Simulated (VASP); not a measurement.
# PbO₂, electron localisation function: which settings are enough?

PbO₂, P4_2/mnm (no. 136), 6 atoms in the cell. PBE, electron localisation function; PAW potentials Pb_d, O (PBE set). VASP 6.6.1.

Wanted: ELF at bond middles within 0.01; largest ELF outside the core and semicore shells within 0.02.

POSCAR:
```
PbO2
1.0
    4.9949598700      0.0000000000      0.0000000000
    0.0000000000      4.9949598700      0.0000000000
    0.0000000000      0.0000000000      3.4090009600
Pb O
2 4
Direct
    0.5000000000      0.5000000000      0.5000000000
    0.0000000000      0.0000000000      0.0000000000
    0.6925710400      0.6925710400      0.0000000000
    0.8074289600      0.1925710400      0.5000000000
    0.1925710400      0.8074289600      0.5000000000
    0.3074289600      0.3074289600      0.0000000000
```

The series start from Cutoff ENCUT (eV): 500; k mesh: 4 × 4 × 6; PREC: Accurate; SCF threshold EDIFF (eV): 1e-6. Each series keeps the choices made before it, and each single choice may use up half of a tolerance.

## Cutoff ENCUT (eV)

| Cutoff ENCUT (eV) | ELF at bond middles, largest deviation | Largest ELF outside the core and semicore shells | SCF iterations | Time (s) |
|---|---|---|---|---|
| 300 | 0.034 | 0.880 | 14 | 10 |
| 400 | 0.009 | 0.879 | 14 | 11 |
| 500 | 0.008 | 0.880 | 14 | 12 |
| 700 (reference) | 0.000 | 0.880 | 14 | 24 |

## k mesh

| k mesh | ELF at bond middles, largest deviation | Largest ELF outside the core and semicore shells | SCF iterations | Time (s) |
|---|---|---|---|---|
| 2 × 2 × 3 | 0.003 | 0.875 | 14 | 9.3 |
| 3 × 3 × 5 | 0.001 | 0.880 | 14 | 11 |
| 4 × 4 × 6 | 0.000 | 0.880 | 14 | 24 |
| 6 × 6 × 8 | 0.000 | 0.881 | 14 | 41 |
| 8 × 8 × 11 (reference) | 0.000 | 0.880 | 14 | 72 |

## PREC

| PREC | ELF at bond middles, largest deviation | Largest ELF outside the core and semicore shells | SCF iterations | Time (s) |
|---|---|---|---|---|
| Normal | 0.006 | 0.872 | 14 | 4.4 |
| Accurate (reference) | 0.000 | 0.875 | 14 | 9.3 |

## SCF threshold EDIFF (eV)

| SCF threshold EDIFF (eV) | ELF at bond middles, largest deviation | Largest ELF outside the core and semicore shells | SCF iterations | Time (s) |
|---|---|---|---|---|
| 0.001 | 0.000 | 0.875 | 11 | 5.2 |
| 0.0001 | 0.000 | 0.875 | 11 | 5.6 |
| 1e-6 (reference) | 0.000 | 0.875 | 14 | 9.3 |

## Question

The rows run from the loosest to the tightest. For each series: choose the loosest value from which every tighter one stays within half of the tolerance.

## Answer

- Cutoff ENCUT (eV): 700, the tightest run, since the next looser one is off by more than half of the tolerance (convergence isn't shown beyond it)
- k mesh: 2 × 2 × 3
- PREC: Accurate, the last of the list; the one before it is off by more than half of the tolerance
- SCF threshold EDIFF (eV): 0.001

## All choices together

| Input | ELF at bond middles, largest deviation | Largest ELF outside the core and semicore shells | Time (s) |
|---|---|---|---|
| program defaults, k points 0.5 per Å apart (naive) | 0.019 | 0.876 | 2.3 |
| chosen settings | 0.003 | 0.875 | 5.2 |
| reference settings throughout | 0.000 | 0.880 | 72 |

The chosen settings stay within the tolerance of the reference run, but the reference itself isn't shown to be converged in: Cutoff ENCUT (eV).

Values of the reference run: ELF at bond middles: 0.2902.

## The input

INCAR:
```
PREC     = Accurate       # precision mode
ENCUT    = 700            # plane-wave cutoff, eV
EDIFF    = 0.001          # SCF threshold, eV
ISMEAR   = 0              # smearing method
SIGMA    = 0.02           # smearing width, eV
LASPH    = T              # aspherical terms in the spheres
LREAL    = F              # projectors in reciprocal space
ALGO     = Normal         # electronic algorithm
NELM     = 120            # most SCF steps
LWAVE    = F              # write WAVECAR
LCHARG   = F              # write CHGCAR
NBANDS   = 35             # bands
GGA      = PE             # functional
LELF     = T              # ELF
NPAR     = 1             
```

KPOINTS:
```
Automatic mesh
0
Gamma
  2 2 3
  0 0 0
```

Commands:
```
cat potpaw_PBE.64/Pb_d/POTCAR potpaw_PBE.64/O/POTCAR > POTCAR
mpirun -np 4 vasp_std > vasp.out
```

The chosen input took VASP 6.6.1 5.2 s on 4 cores (Intel Xeon 6975P-C (Granite Rapids)), a shared host.

## An input that fails: ELF asked in a non-collinear run

It ends without the result that was asked for.

Changes against the starting input:
```
- NBANDS = 35
+ LNONCOLLINEAR = True
+ MAGMOM = 18*0
- vasp_std
+ vasp_ncl
```
